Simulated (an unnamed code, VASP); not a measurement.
# InP: VASP beside the unnamed code

Wanted: the spread between two codes on one cell, functional and k mesh. The cell is taken from a series of runs on this material, whose earlier steps may have relaxed, scaled, displaced or heated it; both programs get it as it stands.

Program: the unnamed code. Level of theory: plane waves, with VASP 6.6.1 beside it; PBE with D3(BJ). Results are calculated unless marked as measured.

## 1. Set-up

It takes space group F-43m (No. 216, cubic). Conventional cell: a = 5.894 Å, b = 5.894 Å, c = 5.894 Å, α = 90.00°, β = 90.00°, γ = 90.00°. In has 4 P at 2.55 Å nearest. Nearest to P lie 4 In at 2.55 Å. Farther neighbours are not listed.

Structure file:

```xyz
2
Lattice="0.0000 2.9468 2.9468 2.9468 0.0000 2.9468 2.9468 2.9468 0.0000" Properties=species:S:1:pos:R:3 pbc="T T T"
In    0.0000    0.0000    0.0000
P     1.4734    1.4734    1.4734
```

## 2. VASP: relaxation of cell and atoms, PBE with D3(BJ)

The relaxed volume is the usual yardstick between codes: in a stiff, nearly cubic crystal its relative difference is about their pressure difference at one cell divided by the bulk modulus.

Lines of VASP's logs that name or quote its potential files are left out.

The input, INCAR:

```
SYSTEM = InP
PREC = Accurate
ENCUT = 500
EDIFF = 1E-07
NELM = 120
ISMEAR = 0
SIGMA = 0.01
LREAL = .FALSE.
ALGO = Normal
GGA = PE
IVDW = 12
NBANDS = 15
LORBIT = 11
LWAVE = .FALSE.
LCHARG = .FALSE.
ISIF = 3
IBRION = 2
NSW = 80
EDIFFG = -0.005
LASPH = .TRUE.
GGA_COMPAT = .FALSE.
NELMIN = 4
EFERMI = MIDGAP
```

The input, POSCAR:

```
InP
1.0
    0.0000000000      2.9467940000      2.9467940000
    2.9467940000      0.0000000000      2.9467940000
    2.9467940000      2.9467940000      0.0000000000
In P
1 1
Direct
    0.0000000000      0.0000000000      0.0000000000
    0.2500000000      0.2500000000      0.2500000000
```

The input, KPOINTS:

```
Automatic mesh
0
Gamma
8 8 8
0 0 0
```

Potentials, in the order of the species: In_d and P (PBE family, release 64).

On the command line:

```bash
$ mpirun -np 1 vasp_std
```

Numbers of over 12 decimals in the logs are rounded to 6 here.

What it wrote:

```text
[banner, memory and clock lines left out]
running    1 mpi-ranks, on    1 nodes
 distrk:  each k-point on    1 cores,    1 groups
 distr:  one band on    1 cores,    1 groups

 POSCAR found type information on POSCAR InP
 POSCAR found :  2 types and       2 ions
 LDA part: xc-table for (Slater+PW92), standard interpolation
 POSCAR, INCAR and KPOINTS ok, starting setup
 FFT: planning ... GRIDC
 FFT: planning ... GRID_SOFT
 FFT: planning ... GRID
 WAVECAR not read
 entering main loop
       N       E                     dE             d eps       ncg     rms          rms(c)
DAV:   1     0.108508914561E+03    0.10851E+03   -0.82987E+03   877   0.129E+03
DAV:   2    -0.136748781608E+01   -0.10988E+03   -0.10588E+03   940   0.299E+02
DAV:   3    -0.861300380773E+01   -0.72455E+01   -0.72135E+01  1150   0.775E+01
DAV:   4    -0.880027488478E+01   -0.18727E+00   -0.18722E+00  1036   0.138E+01
DAV:   5    -0.881018889727E+01   -0.99140E-02   -0.99138E-02  1359   0.271E+00    0.554E+00
DAV:   6    -0.842102656354E+01    0.38916E+00   -0.64906E-01  1364   0.135E+01    0.337E+00
DAV:   7    -0.839386657086E+01    0.27160E-01   -0.16952E-01  1265   0.335E+00    0.124E+00
DAV:   8    -0.839427041428E+01   -0.40384E-03   -0.15383E-02  1074   0.158E+00    0.330E-01
DAV:   9    -0.839495096798E+01   -0.68055E-03   -0.15874E-03  1129   0.484E-01    0.171E-01
DAV:  10    -0.839506446294E+01   -0.11349E-03   -0.22496E-04  1382   0.163E-01    0.121E-01
DAV:  11    -0.839513156313E+01   -0.67100E-04   -0.67357E-05  1038   0.672E-02    0.185E-02
DAV:  12    -0.839513580460E+01   -0.42415E-05   -0.15958E-05  1122   0.617E-02    0.161E-02
DAV:  13    -0.839513609016E+01   -0.28556E-06   -0.10555E-06  1045   0.742E-03    0.140E-02
DAV:  14    -0.839513643349E+01   -0.34333E-06   -0.51259E-07   961   0.663E-03    0.202E-03
DAV:  15    -0.839513638915E+01    0.44337E-07   -0.20109E-08   757   0.110E-03
   1 F= -.90109967E+01 E0= -.90109967E+01  d E =-.901100E+01
 curvature:   0.00 expect dE= 0.000E+00 dE for cont linesearch  0.000E+00
 trial: gam= 0.00000 g(F)=  0.120E-47 g(S)=  0.191E-04 ort = 0.000E+00 (trialstep = 0.100E+01)
 search vector abs. value=  0.191E-04
 bond charge predicted
       N       E                     dE             d eps       ncg     rms          rms(c)
DAV:   1    -0.839455904673E+01    0.57739E-03   -0.51913E-03  1101   0.144E+00    0.101E-01
DAV:   2    -0.839436804019E+01    0.19101E-03   -0.36382E-04  1094   0.452E-01    0.351E-02
DAV:   3    -0.839433695567E+01    0.31085E-04   -0.88430E-05  1157   0.205E-01    0.216E-02
DAV:   4    -0.839433760399E+01   -0.64832E-06   -0.50104E-06   954   0.210E-02    0.165E-02
DAV:   5    -0.839433875503E+01   -0.11510E-05   -0.51114E-07  1084   0.686E-03    0.666E-03
DAV:   6    -0.839433966291E+01   -0.90788E-06   -0.20120E-07  1030   0.523E-03    0.102E-03
DAV:   7    -0.839433949449E+01    0.16842E-06   -0.21537E-08   519   0.188E-03    0.151E-04
DAV:   8    -0.839433949246E+01    0.20291E-08   -0.86277E-09   505   0.181E-03
   2 F= -.90110035E+01 E0= -.90110035E+01  d E =-.681788E-05
 trial-energy change:   -0.000007  1 .order   -0.000005   -0.000019    0.000009
 step:   0.7485(harm=  0.6703)  dis= 0.00000  next Energy=    -9.011005 (dE=-0.797E-05)
 reached required accuracy - stopping structural energy minimisation
```

OUTCAR, selected parts (step 2):

```text
ion  position               nearest neighbor table
   1  0.000  0.000  0.000-   2 2.55   2 2.55   2 2.55   2 2.55
   2  0.250  0.250  0.250-   1 2.55   1 2.55   1 2.55   1 2.55

  LATTYP: Found a face centered cubic cell.
 ALAT       =     5.8935880000

 Subroutine GETGRP returns: Found 24 space group operations
 (whereof 24 operations were pure point group operations)

The static configuration has the point symmetry T_d .

 Found     29 irreducible k-points:

   k-points           NKPTS =     29   k-points in BZ     NKDIM =     29   number of bands    NBANDS=     15

   dimension x,y,z NGX =    30 NGY =   30 NGZ =   30
   dimension x,y,z NGXF=    60 NGYF=   60 NGZF=   60

   ENCUT  =  500.0 eV  36.75 Ry    6.06 a.u.   7.60  7.60  7.60*2*pi/ulx,y,z

   NELECT =      18.0000    total number of electrons

 k-points in reciprocal lattice and weights: Automatic mesh
   0.00000000  0.00000000  0.00000000       0.002
   0.12500000  0.00000000  0.00000000       0.016
   0.25000000  0.00000000  0.00000000       0.016
   0.37500000  0.00000000  0.00000000       0.016
   0.50000000  0.00000000  0.00000000       0.008
   0.12500000  0.12500000  0.00000000       0.012
   0.25000000  0.12500000  0.00000000       0.047
   0.37500000  0.12500000  0.00000000       0.047
   0.50000000  0.12500000  0.00000000       0.047
[...]
-0.37500000  0.50000000  0.12500000       0.023
  -0.25000000  0.50000000  0.25000000       0.012

 Edisp (eV)   -0.61586

 average (electrostatic) potential at core
       1 -95.7953       2 -82.8856

 E-fermi :   5.3355

 k-point     1 :       0.0000    0.0000    0.0000
  band No.  band energies     occupation
    ...
      5      -8.9903      2.00000
      6      -6.3908      2.00000
      7       5.0217      2.00000
      8       5.0217      2.00000
      9       5.0217      2.00000
     10       5.6493      0.00000
     11       9.1137      0.00000
     12       9.1137      0.00000
     13       9.1137      0.00000
     14      13.5315      0.00000
    ...

 k-point     2 :       0.1250    0.0000    0.0000
  band No.  band energies     occupation
    ...
      5      -8.9902      2.00000
      6      -6.2168      2.00000
      7       3.4809      2.00000
      8       4.8406      2.00000
      9       4.8406      2.00000
     10       6.6147      0.00000
     11       9.2534      0.00000
     12       9.3855      0.00000
     13       9.3855      0.00000
     14      13.8179      0.00000
    ...

 k-point     3 :       0.2500    0.0000    0.0000
  band No.  band energies     occupation
    ...
      5      -8.9877      2.00000
      6      -5.7309      2.00000
      7       1.6119      2.00000
      8       4.4783      2.00000
      9       4.4783      2.00000
     10       6.7730      0.00000
     11       9.8042      0.00000
     12       9.8042      0.00000
     13      10.2996      0.00000
     14      13.5963      0.00000
    ...

 Edisp (eV)   -0.61666

  Total       0.00799     0.00799     0.00799     0.00000     0.00000    -0.00000
  in kB       0.25028     0.25028     0.25028     0.00000     0.00000    -0.00000
  external pressure =        0.25 kB  Pullay stress =        0.00 kB

  energy-cutoff  :      500.00
  volume of cell :       51.12
      direct lattice vectors                 reciprocal lattice vectors
    -0.000000000  2.945639872  2.945639872    -0.169742406  0.169742406  0.169742406
     2.945639872  0.000000000  2.945639872     0.169742406 -0.169742406  0.169742406
     2.945639872  2.945639872  0.000000000     0.169742406  0.169742406 -0.169742406

 POSITION                                       TOTAL-FORCE (eV/Angst)
 -----------------------------------------------------------------------------------
     -0.00000      2.94564      2.94564         0.000000      0.000000      0.000000
      1.47282      1.47282      1.47282        -0.000000     -0.000000     -0.000000
 -----------------------------------------------------------------------------------
    total drift:                                0.000000      0.000000     -0.000000

  FREE ENERGIE OF THE ION-ELECTRON SYSTEM (eV)
  ---------------------------------------------------
  free  energy   TOTEN  =        -9.0110034831 eV

  energy  without entropy=       -9.0110034831  energy(sigma->0) =       -9.01100348

 reached required accuracy - stopping structural energy minimisation

 total charge
# of ion       s       p       d       tot
------------------------------------------
    1        0.827   0.752   9.898  11.477
    2        1.031   1.489   0.000   2.520
--------------------------------------------------
tot          1.858   2.240   9.898  13.996

[... 3 further parts left out ...]
```

CONTCAR:

```
InP
   1.00000000000000
    -0.0000000000000000    2.9456398717378653    2.9456398717378653
     2.9456398717378653    0.0000000000000000    2.9456398717378653
     2.9456398717378653    2.9456398717378653    0.0000000000000000
  In              P
     1     1
Direct
     1.0000000000000000    0.0000000000000000    0.0000000000000000
     0.2500000000000000    0.2500000000000000    0.2500000000000000
```

The run keeps the 24 symmetry operations of its start, so it cannot find a distortion of lower symmetry.

## 3. The unnamed code: relaxation of cell and atoms, PBE with D3(BJ)

The unnamed code runs on its default PAW (the set named soft_2) files.

The same cell, functional and mesh now go to the unnamed code, which takes its cutoff from its data sets.

The input, input.yaml:

```yaml
crystal:
  lattice:
    - [0.0, 2.946794455, 2.946794455]
    - [2.946794455, 0.0, 2.946794455]
    - [2.946794455, 2.946794455, 0.0]
  atoms:
    - { symbol: In, position: [0.0, 0.0, 0.0] }
    - { symbol: P, position: [0.25, 0.25, 0.25] }
kpoints:
  mp_grid: { grid: [8, 8, 8] }
hamiltonian:
  xc: pbe
  dispersion: d3bj
scf:
  occupations: { method: fixed }
output:
  forces: true
  stress: true
  eigenvalues: true
  write_density: true
  write_potential: true
  elf: true
  volumetric_format: npy
relax:
  adjacent_minimum: "off"
  f_tol: 0.001
  max_steps: 60
  cell: { stress_tol: 0.01 }
```

On the command line:

```bash
$ dft run input.yaml --threads 4 --pin off --max-ram 8192MiB --backend cpu --events-out ev --progress --plain --runs-dir out
```

What it wrote:

```text
Engine: dft, aarch64-unknown-linux-gnu
Pseudopotentials: kind: paw
Pseudopotential: In, paw, valence charge 13, recommended cutoff 420 eV (normal), In.paw
Pseudopotential: P, paw, valence charge 5, recommended cutoff 420 eV (normal), P.paw
Functional definition: PBE
  parameter kappa = 0.804
  parameter beta = 0.066725
  exchange = pbe_x(kappa = kappa, mu = beta*pi^2/3)
  correlation = pbe_c(beta = beta)
Crystal: 2 atoms, lattice volume = 51.178 Å³
Basis set: ecut = 420 eV, 965 PW (Γ), exchange–correlation on 60×60×60 points (8 copies of the dense FFT grid, shifted against one another)
Bands: 13, of which v1, the nominal top of the filled ones, is band 9 counted from 1 (8 counted from 0)
Symmetry: 24 space group operations
Space group: F-43m (ITA 216), of the structure as read, at distance tolerance 3.7e-5 Å
k-points: 29 of 512 (time reversal used)
Non-local potential: In, projectors of the file, l = 0: 2, l = 1: 2, l = 2: 2, l = 3: 2
Non-local potential: P, projectors of the file, l = 0: 2, l = 1: 2, l = 2: 2
PAW form: soft (Blöchl's): semilocal exchange-correlation on the pseudo side does not see the compensation charge
PAW one-centre angular grid: In, 590 points (default); XC on 64 Gauss nodes
PAW one-centre angular grid: P, 110 points (default); XC on 64 Gauss nodes
Initial density: superposition of atomic densities (neutral atoms: chi_scale 0, normalization atom), corrected by the library's trained network
Initial wavefunctions: pseudopotential atomic-orbital guess
Functional: x = pbe(κ = 0.804, μ = 0.219515), c = pbe(β = 0.066725)
SCF iter   1: F=—  HF=-6354.613590 eV  |F-HF|=—  |Δ(HF+E_count)|=         —  Δρ=1.95e-3  dr2=4.17e-3  ethr=1.77e-3  ⟨swp⟩=5.0  Hψ=1996  notcnv=0  defer=53
preconditioner: auto → none  [insulator: Δε(μ)=0.611 eV  Ē_g=14.681 eV  n_scr=14 (ndim 8)  ℏωp=22.0 eV  f_vac=0.022  ε∞_Penn≈3.3]
SCF iter   2: F=—  HF=-6354.611566 eV  |F-HF|=—  |Δ(HF+E_count)|=   2.02e-3  Δρ=1.20e-3  dr2=7.38e-4  ethr=2.31e-5  ⟨swp⟩=3.0  Hψ=985  notcnv=0  defer=56
SCF iter   3: F=—  HF=-6354.611366 eV  |F-HF|=—  |Δ(HF+E_count)|=   2.00e-4  Δρ=3.61e-4  dr2=6.81e-5  ethr=4.10e-6  ⟨swp⟩=2.0  Hψ=699  notcnv=0  defer=54
SCF iter   4: F=—  HF=-6354.611410 eV  |F-HF|=—  |Δ(HF+E_count)|=   4.36e-5  Δρ=1.18e-4  dr2=5.57e-6  ethr=3.78e-7  ⟨swp⟩=2.0  Hψ=694  notcnv=0  defer=50
SCF iter   5: F=—  HF=-6354.611412 eV  |F-HF|=—  |Δ(HF+E_count)|=   2.39e-6  Δρ=7.04e-5  dr2=2.32e-6  ethr=3.09e-8  ⟨swp⟩=2.0  Hψ=638  notcnv=0  defer=52
SCF iter   6: F=-6354.611411 eV  HF=-6354.611411 eV  |F-HF|=3.74e-8  |Δ(HF+E_count)|=   5.87e-7  Δρ=1.21e-5  dr2=6.33e-8  ethr=5.56e-10  ⟨swp⟩=13.6  Hψ=3656  notcnv=0
SCF 1 converged in 6 iterations: F = -6354.611411 eV  dr2 = 6.33e-8
  greatest PAW one-centre occupation: 0.981 electrons in one spin orbital (limit 2), on the In atom at site 0 (counted from 0), in its partial waves of l = 2
relax step   1: F+E_penalty+E_count = -6354.61141136 eV  Δ(F+E_penalty+E_count) = +0.000e0 eV  max|allowed force component| = 2.498e-16 eV/Å  Δτ_max = 0.0000 Å  P = -0.004 GPa  Ω = 51.178 Å³  (6 SCF iters, dr2 threshold 1.00e-7 eV, accepted)
Initial density: handed on by an earlier stage of this run
Initial wavefunctions: pseudopotential atomic-orbital guess (no wavefunctions were taken with the density)
iter 1 solved again at ethr=1.30e-6 eV; its pass at ethr=3.10e-3 eV (dr2=2.34e-4 eV) is discarded
SCF iter   1: F=—  HF=-6354.611410 eV  |F-HF|=—  |Δ(HF+E_count)|=         —  Δρ=1.47e-5  dr2=8.08e-8  ethr=1.30e-6  ⟨swp⟩=2.9  Hψ=2963  notcnv=0  defer=57
eigensolver tolerance schedule: the retry pair's looser diagonalisation over-reported the residual by 2893.24 of it (diagonalisation noise at an unbounded share of the residual, at the tolerance the schedule requests for it); recorded, not acted on — ethr = c·dr2/N_el stays at c = 1.0e-1
preconditioner: auto → none  [insulator: Δε(μ)=0.624 eV  Ē_g=14.666 eV  n_scr=14 (ndim 8)  ℏωp=22.0 eV  f_vac=0.016  ε∞_Penn≈3.3]
SCF iter   2: F=—  HF=-6354.611411 eV  |F-HF|=—  |Δ(HF+E_count)|=   1.20e-6  Δρ=3.44e-6  dr2=4.58e-9  ethr=4.49e-10  ⟨swp⟩=3.7  Hψ=936  notcnv=0  defer=55
SCF iter   3: F=—  HF=-6354.611411 eV  |F-HF|=—  |Δ(HF+E_count)|=   1.85e-9  Δρ=1.47e-6  dr2=8.00e-10  ethr=2.54e-11  ⟨swp⟩=2.0  Hψ=627  notcnv=0  defer=55
SCF iter   4: F=—  HF=-6354.611411 eV  |F-HF|=—  |Δ(HF+E_count)|=   1.72e-9  Δρ=5.12e-7  dr2=1.54e-10  ethr=4.44e-12  ⟨swp⟩=2.0  Hψ=470  notcnv=0  defer=55
SCF iter   5: F=—  HF=-6354.611411 eV  |F-HF|=—  |Δ(HF+E_count)|=  3.09e-10  Δρ=1.14e-7  dr2=4.73e-12  ethr=8.58e-13 (applied; sched 1.00e-12)  ⟨swp⟩=2.6  Hψ=630  notcnv=0  defer=55
SCF iter   6: F=-6354.611411 eV  HF=-6354.611411 eV  |F-HF|=0.00e0  |Δ(HF+E_count)|=    0.00e0  Δρ=1.75e-8  dr2=1.28e-13  ethr=1.00e-12  ⟨swp⟩=10.7  Hψ=2428  notcnv=0
SCF 2 converged in 6 iterations: F = -6354.611411 eV  dr2 = 1.28e-13
relax step   2: F+E_penalty+E_count = -6354.61141139 eV  Δ(F+E_penalty+E_count) = -2.599e-8 eV  max|allowed force component| = 2.405e-16 eV/Å  Δτ_max = 0.0000 Å  P = -0.004 GPa  Ω = 51.178 Å³  stress off target by 3.66e-3 GPa  SCF on the basis re-selected at this cell (its energy is not comparable with the rows above)  (6 SCF iters)
basis re-selected at this cell: Δ(F+E_penalty+E_count) = -2.599e-8 eV, ΔP = +0.000 GPa vs the last step (what re-selecting the basis moved, of the pressure what is left beyond the Pulay correction that the steps carried, after the strain that the cell walked since its last selection, with what the two solves' SCF thresholds leave and, on support functions, any second-order correction that the steps lacked; it is no m [...]
SCF converged after 6 iterations
Free energy (F): -6354.611411 eV
Harris-Foulkes:  -6354.611411 eV  (|F-HF|=0.00e0)
Internal energy: -6354.611411 eV  (E = F + TS)
E sigma→0 (E₀):  -6354.611411 eV
Fermi energy:    6.786836 eV
--- Per-component energies (eV) ---
  E_band       = -55.153982
  E_kinetic    = 313.245561
  E_local      = -1408.284400  (includes V_loc(G=0)·N_el)
  E_nonlocal   = 401.424591
  E_hartree    = 555.235588
  E_xc         = -276.463586
  E_vxc        = -159.687032  (∫ρ·V_xc dr)
  E_paw        = -4725.194850  (= ΣΔE_a)
  E_vpaw       = -312.323898  (= ΣTr[D̂ρ^β])
  E_aug_tail   = 0.000029  (compensation charges beyond the density's cutoff)
  E_ewald      = -1213.958316
  E_disp       = -0.616027  (pairwise vdW)
  E_smearing   = -0.000000  (= −TS)
  E_closure    = 0.000000  (closes the sum)
  Σ components = -6354.611411   (vs F -6354.611411, Δ=0.00e0)
--- Forces (eV/Å), atoms counted from 1 ---
  atom   1  In     0.00000000     0.00000000     0.00000000
  atom   2  P     -0.00000000     0.00000000     0.00000000
  max |Σ_I F_I| component: 1.11e-16 eV/Å
--- Stress (GPa, compression-positive) ---
       -0.003656      -0.000000      -0.000000
        0.000000      -0.003656       0.000000
       -0.000000       0.000000      -0.003656
  P = ⅓ Tr σ = -0.0037 GPa (-0.037 kbar)
--- Band table (eV; the first three rows and the last of 29) ---
  k-point 0: bands = [... 5 lower, -4.6173, 6.7868, 6.7868, 6.7868, 7.4113, 10.8764, 10.8764, 10.8764]
  k-point 1: bands = [... 5 lower, -4.4435, 5.2468, 6.6061, 6.6061, 8.3776, 11.0161, 11.1475, 11.1475]
  k-point 2: bands = [... 5 lower, -3.9587, 3.3800, 6.2445, 6.2445, 8.5374, 11.5652, 11.5652, 12.0605]
  k-point 28: bands = [... 5 lower, -2.2394, 1.2572, 3.9050, 3.9513, 11.0769, 11.0999, 12.3157, 12.9927]
--- Relaxed structure (1 steps of the walk, 1 accepted, 1 SCFs on fresh bases) ---
  F+E_penalty+E_count = -6354.61141139 eV   max|allowed force component| = 2.405e-16 eV/Å   (the final SCF, on the basis selected at the relaxed cell)
  cell:  # Å, volume = 51.1776 Å³
    - [0.0, 2.946794455, 2.946794455]
    - [2.946794455, 0.0, 2.946794455]
    - [2.946794455, 2.946794455, 0.0]
  atoms:
    - { symbol: In, position: [0.0, 0.0, 0.0] }
    - { symbol: P, position: [0.25, 0.25, 0.25] }
```

Wall time 1.6 s (4 threads of Arm Neoverse V1, shared host); peak memory 0.35 GiB.

## 4. Side by side

Known differences besides the potentials themselves: fixed occupations in the unnamed code, narrow Gaussian smearing in VASP; the cutoff is 420 eV in the unnamed code and 500 eV in VASP; the unnamed code adds a Pulay correction to the stress that steers its cell, VASP none. Total energies have different zeros and are not compared.

Both answers:

| quantity | unnamed code | VASP | difference |
| --- | --- | --- | --- |
| volume (Å³) | 51.18 | 51.12 | +0.12 % |
| edge a after relaxation, in the typed setting (Å) | 4.167 | 4.166 | +0.04 % |

## 5. What came out

```yaml
difference_in_volume_relaxation_of_cell_and_atoms_pbe_with_d3_bj: 0.12 %
```

The difference in volume is 0.12 % (relaxation of cell and atoms, PBE with D3(BJ)), within the 1.2 % picked in this series as the mark of a large difference, as far as the stopping tolerances let one tell. Such differences can come from data sets, numerical settings and the points named under the comparisons, not from the functional's error against experiment.

[Lines on the potential files, build, host, timing and source positions are cut from VASP's logs without a mark.]

[Logs are printed without paths, hosts, clocks, repeated set-up lines and the standing remarks that a program may print on its own settings, such as how far it seeks lower states.]

[Hosts, paths, dates, database ids (printed as entryN), source tags and the programs' standing remarks are cut or masked in the printed files.]

[VASP runs that did not converge can be left out without a line of their own.]
